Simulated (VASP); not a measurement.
# HfRu in VASP: further runs, part 2 of 3

VASP 6.6.1. The steps go on from the part before.

## 3. Electric field gradients, PBEsol (equal xx and yy strain of -1 %)

Input file INCAR:

```
PREC     = Accurate       # precision mode
ENCUT    = 520            # plane-wave cutoff, eV
EDIFF    = 1E-8           # SCF threshold, eV
ISMEAR   = -1             # smearing method
SIGMA    = 0.08           # smearing width, eV
LREAL    = False          # projectors in reciprocal space
LASPH    = True           # aspherical terms in the spheres
NELM     = 60             # most SCF steps
ALGO     = Normal         # electronic algorithm
ISIF     = 2              # what is computed and relaxed
LWAVE    = False          # write WAVECAR
LCHARG   = False          # write CHGCAR
GGA      = PS             # functional
LEFG     = True         
NBANDS   = 19             # bands
```

Input file KPOINTS:

```
Automatic mesh
0
Gamma
  11 11 11
```

Input file POSCAR:

```
HfRu
1.0
    3.1927500000      0.0000000000      0.0000000000
    0.0000000000      3.1927500000      0.0000000000
    0.0000000000      0.0000000000      3.2250000000
Hf Ru
1 1
Direct
    0.0000000000      0.0000000000      0.0000000000
    0.5000000000      0.5000000000      0.5000000000
```

Potentials or basis: VASP PAW PBE potentials, release 64 (Hf_pv, Ru_pv).

On the command line:

```bash
cat potpaw_PBE.64/Hf_pv/POTCAR potpaw_PBE.64/Ru_pv/POTCAR > POTCAR
mpirun -np 1 vasp_std > vasp.out
```

OUTCAR:

```text
PREC = Accurate
   ENCUT = 520
   EDIFF = 1E-8
   ISMEAR = -1
   LREAL = False
   LASPH = True
   NELM = 60
   ISIF = 2
   GGA = PS

 ion  position               nearest neighbor table
   1  0.000  0.000  0.000-   2 2.77   2 2.77   2 2.77   2 2.77   2 2.77   2 2.77   2 2.77   2 2.77

   2  0.500  0.500  0.500-   1 2.77   1 2.77   1 2.77   1 2.77   1 2.77   1 2.77   1 2.77   1 2.77

  LATTYP: Found a simple tetragonal cell.
 ALAT       =     3.1927500000
 C/A-ratio  =     1.0101010101

  Lattice vectors:

 A1 = (   3.1927500000,   0.0000000000,   0.0000000000)
 A2 = (   0.0000000000,   3.1927500000,   0.0000000000)
 A3 = (   0.0000000000,   0.0000000000,   3.2250000000)

Analysis of symmetry for initial positions (statically):
=====================================================================
 Subroutine PRICEL returns:
 Original cell was already a primitive cell.

 Routine SETGRP: Setting up the symmetry group for a
 simple tetragonal supercell.

 Subroutine GETGRP returns: Found 16 space group operations
 (whereof 16 operations were pure point group operations)
 out of a pool of 16 trial point group operations.

The static configuration has the point symmetry D_4h.

Analysis of symmetry for dynamics (positions and initial velocities):
=====================================================================
 Subroutine PRICEL returns:
 Original cell was already a primitive cell.

 Routine SETGRP: Setting up the symmetry group for a
 simple tetragonal supercell.

 Subroutine GETGRP returns: Found 16 space group operations
 (whereof 16 operations were pure point group operations)
[... 158 lines left out ...]
  band No.  band energies     occupation
      1     -33.8859      2.00000
      2     -33.8675      2.00000
      3     -33.8675      2.00000
      4     -21.6400      2.00000
      5     -21.6275      2.00000
      6     -21.6275      2.00000
[... 505 lines left out ...]
      6     -21.6230      2.00000
[... 11 lines left out ...]
     18      16.3512      0.00000
     19      19.3831      0.00000

 [... further k-points ...]

------------------------ aborting loop because EDIFF is reached ----------------------------------------

  FORCE on cell =-STRESS in cart. coord.  units (eV):
  Direction    XX          YY          ZZ          XY          YZ          ZX
  --------------------------------------------------------------------------------------
  -------------------------------------------------------------------------------------
  Total        0.1875701      0.1875701     -0.3654739      0.0000000      0.0000000      0.0000000
  in kB        9.1414429      9.1414429    -17.8117850      0.0000000      0.0000000      0.0000000
  external PRESSURE =       0.1570336 kB  Pullay stress =       0.0000000 kB

 VOLUME and BASIS-vectors are now :
 -----------------------------------------------------------------------------
  energy-cutoff  :      520.00
  volume of cell :       32.87
      direct lattice vectors                 reciprocal lattice vectors
     3.192750000  0.000000000  0.000000000     0.313209616  0.000000000  0.000000000
     0.000000000  3.192750000  0.000000000     0.000000000  0.313209616  0.000000000
     0.000000000  0.000000000  3.225000000     0.000000000  0.000000000  0.310077519

 POSITION                                       TOTAL-FORCE (eV/Angst)
 -----------------------------------------------------------------------------------
      0.00000      0.00000      0.00000         0.000000      0.000000      0.000000
      1.59638      1.59638      1.61250         0.000000      0.000000      0.000000
 -----------------------------------------------------------------------------------
    total drift:                                0.000000      0.000000     -0.000000

  FREE ENERGIE OF THE ION-ELECTRON SYSTEM (eV)
  ---------------------------------------------------
  free  energy   TOTEN  =       -22.2528726444 eV

  energy  without entropy=      -22.2419886351  energy(sigma->0) =      -22.24743064

 Electric field gradients (V/A^2)
---------------------------------------------------------------------
 ion       V_xx      V_yy      V_zz      V_xy      V_xz      V_yz
---------------------------------------------------------------------
   1       0.762     0.762    -1.524     0.000     0.000     0.000
   2      -5.636    -5.636    11.272    -0.000    -0.000    -0.000
---------------------------------------------------------------------

 Electric field gradients after diagonalization (V/A^2)
 (convention: |V_zz| > |V_xx| > |V_yy|)
----------------------------------------------------------------------
 ion       V_xx      V_yy      V_zz     asymmetry (V_yy - V_xx)/ V_zz
----------------------------------------------------------------------
   1       0.762     0.762    -1.524       0.000
   2      -5.636    -5.636    11.272       0.000
----------------------------------------------------------------------

           NMR quadrupolar parameters

 Cq : quadrupolar parameter    Cq=e*Q*V_zz/h
 eta: asymmetry parameters     (V_yy - V_xx)/ V_zz
 Q  : nuclear electric quadrupole moment in mb (millibarn)
----------------------------------------------------------------------
 ion       Cq(MHz)       eta       Q (mb)
----------------------------------------------------------------------
   1      -0.004       0.000       1.000
   2       0.027       0.000       1.000
----------------------------------------------------------------------
```

stdout:

```text
POSCAR found type information on POSCAR HfRu
 POSCAR found :  2 types and       2 ions
 scaLAPACK will be used
 -----------------------------------------------------------------------------
|                                                                             |
|                                                                             |
|     You enforced a specific xc type in the INCAR file but a different       |
|     I HOPE YOU KNOW WHAT YOU ARE DOING!                                     |
|                                                                             |
 -----------------------------------------------------------------------------

 LDA part: xc-table for (Slater+PW92), standard interpolation
 POSCAR, INCAR and KPOINTS ok, starting setup
 FFT: planning ... GRIDC
 FFT: planning ... GRID_SOFT
 FFT: planning ... GRID
 WAVECAR not read
 entering main loop
ion   1

ion   2
```

Run time: 21 s. Hardware: 1 thread of Intel Xeon 8481C, shared host; peak memory 0.2 GiB.

What came out:

- Free energy: -22.2529 eV
- Pressure: 0.0 GPa
- Band gap on the k mesh: zero (bands 12 and 13 overlap by 1.43 eV)
- Largest electric field gradient by atom: Hf -1.5; Ru +11.3 V/Å²

Electric field gradients, principal values (V/Å²):
| atom | least | middle | greatest (by size) |
| --- | --- | --- | --- |
| 1 Hf | 0.762 | 0.762 | -1.524 |
| 2 Ru | -5.636 | -5.636 | 11.272 |

Caveat: the cell differs from its parent crystal (equal xx and yy strain of -1 %); without QUAD_EFG the Cq values of the log hold for a quadrupole moment of 1 mb, not for the nuclei; the PAW data sets were made with another functional, which shifts forces and pressure a little; spin-orbit coupling is left out, which moves the levels of the heavy elements.

## 4. Electric field gradients, PBEsol (equal xx and yy strain of -1 %)

Input file INCAR:

```
SYSTEM = HfRu
  ALGO = Normal
  EDIFF = 1E-8
  ENCUT = 520
  GGA = PS
  ISIF = 2
  ISMEAR = -1
  LASPH = .TRUE.
  LCHARG = .FALSE.
  LEFG = .TRUE.
  LREAL = .FALSE.
  LWAVE = .FALSE.
  NBANDS = 19
  NELM = 80
  PREC = Accurate
  SIGMA = 0.08
```

Input file KPOINTS:

```
k-points
0
G
  11 11 11
  0 0 0
```

POSCAR is that of step 3.

Potentials or basis: VASP PAW PBE potentials, release 64 (Hf_pv, Ru_pv).

On the command line:

```bash
cat potpaw_PBE.64/Hf_pv/POTCAR potpaw_PBE.64/Ru_pv/POTCAR > POTCAR
mpirun -np 1 vasp_std > vasp.out
```

OUTCAR:

```text
SYSTEM = HfRu
   EDIFF = 1E-8
   ENCUT = 520
   GGA = PS
   ISIF = 2
   ISMEAR = -1
   LASPH = .TRUE.
   LREAL = .FALSE.
   NELM = 80
   PREC = Accurate

 ion  position               nearest neighbor table
   1  0.000  0.000  0.000-   2 2.77   2 2.77   2 2.77   2 2.77   2 2.77   2 2.77   2 2.77   2 2.77

   2  0.500  0.500  0.500-   1 2.77   1 2.77   1 2.77   1 2.77   1 2.77   1 2.77   1 2.77   1 2.77

  LATTYP: Found a simple tetragonal cell.
 ALAT       =     3.1927500000
 C/A-ratio  =     1.0101010101

  Lattice vectors:

 A1 = (   3.1927500000,   0.0000000000,   0.0000000000)
 A2 = (   0.0000000000,   3.1927500000,   0.0000000000)
 A3 = (   0.0000000000,   0.0000000000,   3.2250000000)

Analysis of symmetry for initial positions (statically):
=====================================================================
 Subroutine PRICEL returns:
 Original cell was already a primitive cell.

 Routine SETGRP: Setting up the symmetry group for a
 simple tetragonal supercell.
[... 718 lines left out ...]
      direct lattice vectors                 reciprocal lattice vectors
     3.192750000  0.000000000  0.000000000     0.313209616  0.000000000  0.000000000
     0.000000000  3.192750000  0.000000000     0.000000000  0.313209616  0.000000000
     0.000000000  0.000000000  3.225000000     0.000000000  0.000000000  0.310077519

 POSITION                                       TOTAL-FORCE (eV/Angst)
 -----------------------------------------------------------------------------------
      0.00000      0.00000      0.00000         0.000000      0.000000      0.000000
      1.59638      1.59638      1.61250         0.000000      0.000000      0.000000
 -----------------------------------------------------------------------------------
    total drift:                                0.000000      0.000000     -0.000000

  FREE ENERGIE OF THE ION-ELECTRON SYSTEM (eV)
  ---------------------------------------------------
  free  energy   TOTEN  =       -22.2528726444 eV

  energy  without entropy=      -22.2419886351  energy(sigma->0) =      -22.24743064

 Electric field gradients (V/A^2)
---------------------------------------------------------------------
 ion       V_xx      V_yy      V_zz      V_xy      V_xz      V_yz
---------------------------------------------------------------------
   1       0.762     0.762    -1.524     0.000     0.000     0.000
   2      -5.636    -5.636    11.272    -0.000    -0.000    -0.000
---------------------------------------------------------------------

 Electric field gradients after diagonalization (V/A^2)
 (convention: |V_zz| > |V_xx| > |V_yy|)
----------------------------------------------------------------------
 ion       V_xx      V_yy      V_zz     asymmetry (V_yy - V_xx)/ V_zz
----------------------------------------------------------------------
   1       0.762     0.762    -1.524       0.000
   2      -5.636    -5.636    11.272       0.000
----------------------------------------------------------------------

           NMR quadrupolar parameters

 Cq : quadrupolar parameter    Cq=e*Q*V_zz/h
 eta: asymmetry parameters     (V_yy - V_xx)/ V_zz
 Q  : nuclear electric quadrupole moment in mb (millibarn)
----------------------------------------------------------------------
 ion       Cq(MHz)       eta       Q (mb)
----------------------------------------------------------------------
   1      -0.004       0.000       1.000
   2       0.027       0.000       1.000
----------------------------------------------------------------------
```

OSZICAR:

```text
N       E                     dE             d eps       ncg     rms          rms(c)
DAV:   1     0.164695468204E+03    0.16470E+03   -0.14303E+04  4788   0.130E+03
DAV:   2    -0.190340200603E+02   -0.18373E+03   -0.17998E+03  5379   0.363E+02
DAV:   3    -0.232105597723E+02   -0.41765E+01   -0.41463E+01  5608   0.503E+01
DAV:   4    -0.232430251067E+02   -0.32465E-01   -0.32449E-01  5706   0.451E+00
DAV:   5    -0.232435710870E+02   -0.54598E-03   -0.54592E-03  5732   0.501E-01    0.668E+01
DAV:   6    -0.225520191836E+02    0.69155E+00   -0.28717E+00  5335   0.119E+01    0.330E+01
DAV:   7    -0.229395175765E+02   -0.38750E+00   -0.70112E+00  5181   0.124E+01    0.240E+01
DAV:   8    -0.222567318983E+02    0.68279E+00   -0.40099E+00  5113   0.110E+01    0.328E+00
DAV:   9    -0.222533856220E+02    0.33463E-02   -0.71860E-02  5495   0.209E+00    0.247E+00
DAV:  10    -0.222528766908E+02    0.50893E-03   -0.24545E-03  5725   0.271E-01    0.334E-01
DAV:  11    -0.222528767411E+02   -0.50225E-07   -0.12205E-04  5690   0.705E-02    0.102E-01
DAV:  12    -0.222528726388E+02    0.41023E-05   -0.20339E-05  5748   0.230E-02    0.116E-02
DAV:  13    -0.222528726784E+02   -0.39650E-07   -0.15164E-06  5893   0.815E-03    0.562E-03
DAV:  14    -0.222528725947E+02    0.83689E-07   -0.42225E-08  5688   0.151E-03    0.262E-03
DAV:  15    -0.222528726384E+02   -0.43678E-07   -0.57071E-09  3555   0.656E-04    0.114E-03
DAV:  16    -0.222528726444E+02   -0.59654E-08   -0.89267E-10  3474   0.217E-04
   1 F= -.22252873E+02 E0= -.22247431E+02  d E =-.108840E-01
```

stdout:

```text
POSCAR found type information on POSCAR HfRu
 POSCAR found :  2 types and       2 ions
 scaLAPACK will be used
 -----------------------------------------------------------------------------
|                                                                             |
|                                                                             |
|     You enforced a specific xc type in the INCAR file but a different       |
|     I HOPE YOU KNOW WHAT YOU ARE DOING!                                     |
|                                                                             |
 -----------------------------------------------------------------------------

 LDA part: xc-table for (Slater+PW92), standard interpolation
 POSCAR, INCAR and KPOINTS ok, starting setup
 FFT: planning ... GRIDC
 FFT: planning ... GRID_SOFT
 FFT: planning ... GRID
 WAVECAR not read
 entering main loop
ion   1

ion   2
```

Wall time 20 s (1 thread of Intel Xeon 8481C, shared host); peak memory 0.2 GiB.

What came out:

```yaml
Free_energy: -22.2529 eV
Pressure: 0.0 GPa
Band_gap_on_the_k_mesh: zero (bands 12 and 13 overlap by 1.43 eV)
Largest_electric_field_gradient_by_atom: Hf -1.5; Ru +11.3 V/Å²
```

Levels at points of the mesh, in eV from the Fermi level:
```tsv
k point	band 10	band 11	band 12	band 13	band 14	band 15
(0.00, 0.00, 0.00)	-1.64	-1.64	-1.56	2.14	2.27	5.92
```

Electric field gradients, principal values (V/Å²):
```tsv
atom	least	middle	greatest (by size)
1 Hf	0.762	0.762	-1.524
2 Ru	-5.636	-5.636	11.272
```

Caveat: the cell differs from its parent crystal (equal xx and yy strain of -1 %); without QUAD_EFG the Cq values of the log hold for a quadrupole moment of 1 mb, not for the nuclei; the PAW data sets were made with another functional, which shifts forces and pressure a little; spin-orbit coupling is left out, which moves the levels of the heavy elements.

## 5. Electric field gradients, PBEsol (zz strain of -1 %)

Input file INCAR:

```
ALGO = Normal
EDIFF = 1E-8
ENCUT = 520
GGA = PS
ISIF = 2
ISMEAR = -1
LASPH = True
LCHARG = False
LEFG = True
LREAL = False
LWAVE = False
NBANDS = 19
NELM = 100
PREC = Accurate
SIGMA = 0.08
```

Input file KPOINTS:

```
k-points
0
Gamma
  11 11 11
```

Input file POSCAR:

```
HfRu
1.0
    3.2250000000      0.0000000000      0.0000000000
    0.0000000000      3.2250000000      0.0000000000
    0.0000000000      0.0000000000      3.1927500000
Hf Ru
1 1
Direct
    0.0000000000      0.0000000000      0.0000000000
    0.5000000000      0.5000000000      0.5000000000
```

Potentials or basis: VASP PAW PBE potentials, release 64 (Hf_pv, Ru_pv).

On the command line:

```bash
cat potpaw_PBE.64/Hf_pv/POTCAR potpaw_PBE.64/Ru_pv/POTCAR > POTCAR
mpirun -np 1 vasp_std > vasp.out
```

OUTCAR:

```text
EDIFF = 1E-8
   ENCUT = 520
   GGA = PS
   ISIF = 2
   ISMEAR = -1
   LASPH = True
   LREAL = False
   NELM = 100
   PREC = Accurate

 ion  position               nearest neighbor table
   1  0.000  0.000  0.000-   2 2.78   2 2.78   2 2.78   2 2.78   2 2.78   2 2.78   2 2.78   2 2.78

   2  0.500  0.500  0.500-   1 2.78   1 2.78   1 2.78   1 2.78   1 2.78   1 2.78   1 2.78   1 2.78

  LATTYP: Found a simple tetragonal cell.
 ALAT       =     3.2250000000
 C/A-ratio  =     0.9900000000

  Lattice vectors:

 A1 = (   3.2250000000,   0.0000000000,   0.0000000000)
[... 741 lines left out ...]
  ---------------------------------------------------
  free  energy   TOTEN  =       -22.2508249736 eV

  energy  without entropy=      -22.2401810399  energy(sigma->0) =      -22.24550301

 Electric field gradients (V/A^2)
---------------------------------------------------------------------
 ion       V_xx      V_yy      V_zz      V_xy      V_xz      V_yz
---------------------------------------------------------------------
   1      -0.441    -0.441     0.881    -0.000    -0.000    -0.000
   2       5.574     5.574   -11.148     0.000    -0.000     0.000
---------------------------------------------------------------------

 Electric field gradients after diagonalization (V/A^2)
 (convention: |V_zz| > |V_xx| > |V_yy|)
----------------------------------------------------------------------
 ion       V_xx      V_yy      V_zz     asymmetry (V_yy - V_xx)/ V_zz
----------------------------------------------------------------------
   1      -0.441    -0.441     0.881       0.000
   2       5.574     5.574   -11.148       0.000
----------------------------------------------------------------------

           NMR quadrupolar parameters

 Cq : quadrupolar parameter    Cq=e*Q*V_zz/h
 eta: asymmetry parameters     (V_yy - V_xx)/ V_zz
 Q  : nuclear electric quadrupole moment in mb (millibarn)
----------------------------------------------------------------------
 ion       Cq(MHz)       eta       Q (mb)
----------------------------------------------------------------------
   1       0.002       0.000       1.000
   2      -0.027       0.000       1.000
----------------------------------------------------------------------
```

Run time: 22 s. Hardware: 1 thread of Intel Xeon 8481C, shared host; peak memory 0.2 GiB.

What came out:

```yaml
Free_energy: -22.2508 eV
Pressure: -2.1 GPa
Band_gap_on_the_k_mesh: zero (bands 12 and 13 overlap by 1.37 eV)
Largest_electric_field_gradient_by_atom: Hf +0.9; Ru -11.1 V/Å²
```

Levels at points of the mesh, in eV from the Fermi level:
| k point | band 10 | band 11 | band 12 | band 13 | band 14 | band 15 |
| --- | --- | --- | --- | --- | --- | --- |
| (0.00, 0.00, 0.00) | -1.65 | -1.56 | -1.56 | 2.12 | 2.26 | 5.85 |

Electric field gradients, principal values (V/Å²):
| atom | least | middle | greatest (by size) |
| --- | --- | --- | --- |
| 1 Hf | -0.441 | -0.441 | 0.881 |
| 2 Ru | 5.574 | 5.574 | -11.148 |

Caveat: the cell differs from its parent crystal (zz strain of -1 %); without QUAD_EFG the Cq values of the log hold for a quadrupole moment of 1 mb, not for the nuclei; the PAW data sets were made with another functional, which shifts forces and pressure a little; spin-orbit coupling is left out, which moves the levels of the heavy elements.

[end of part 2 of 3]
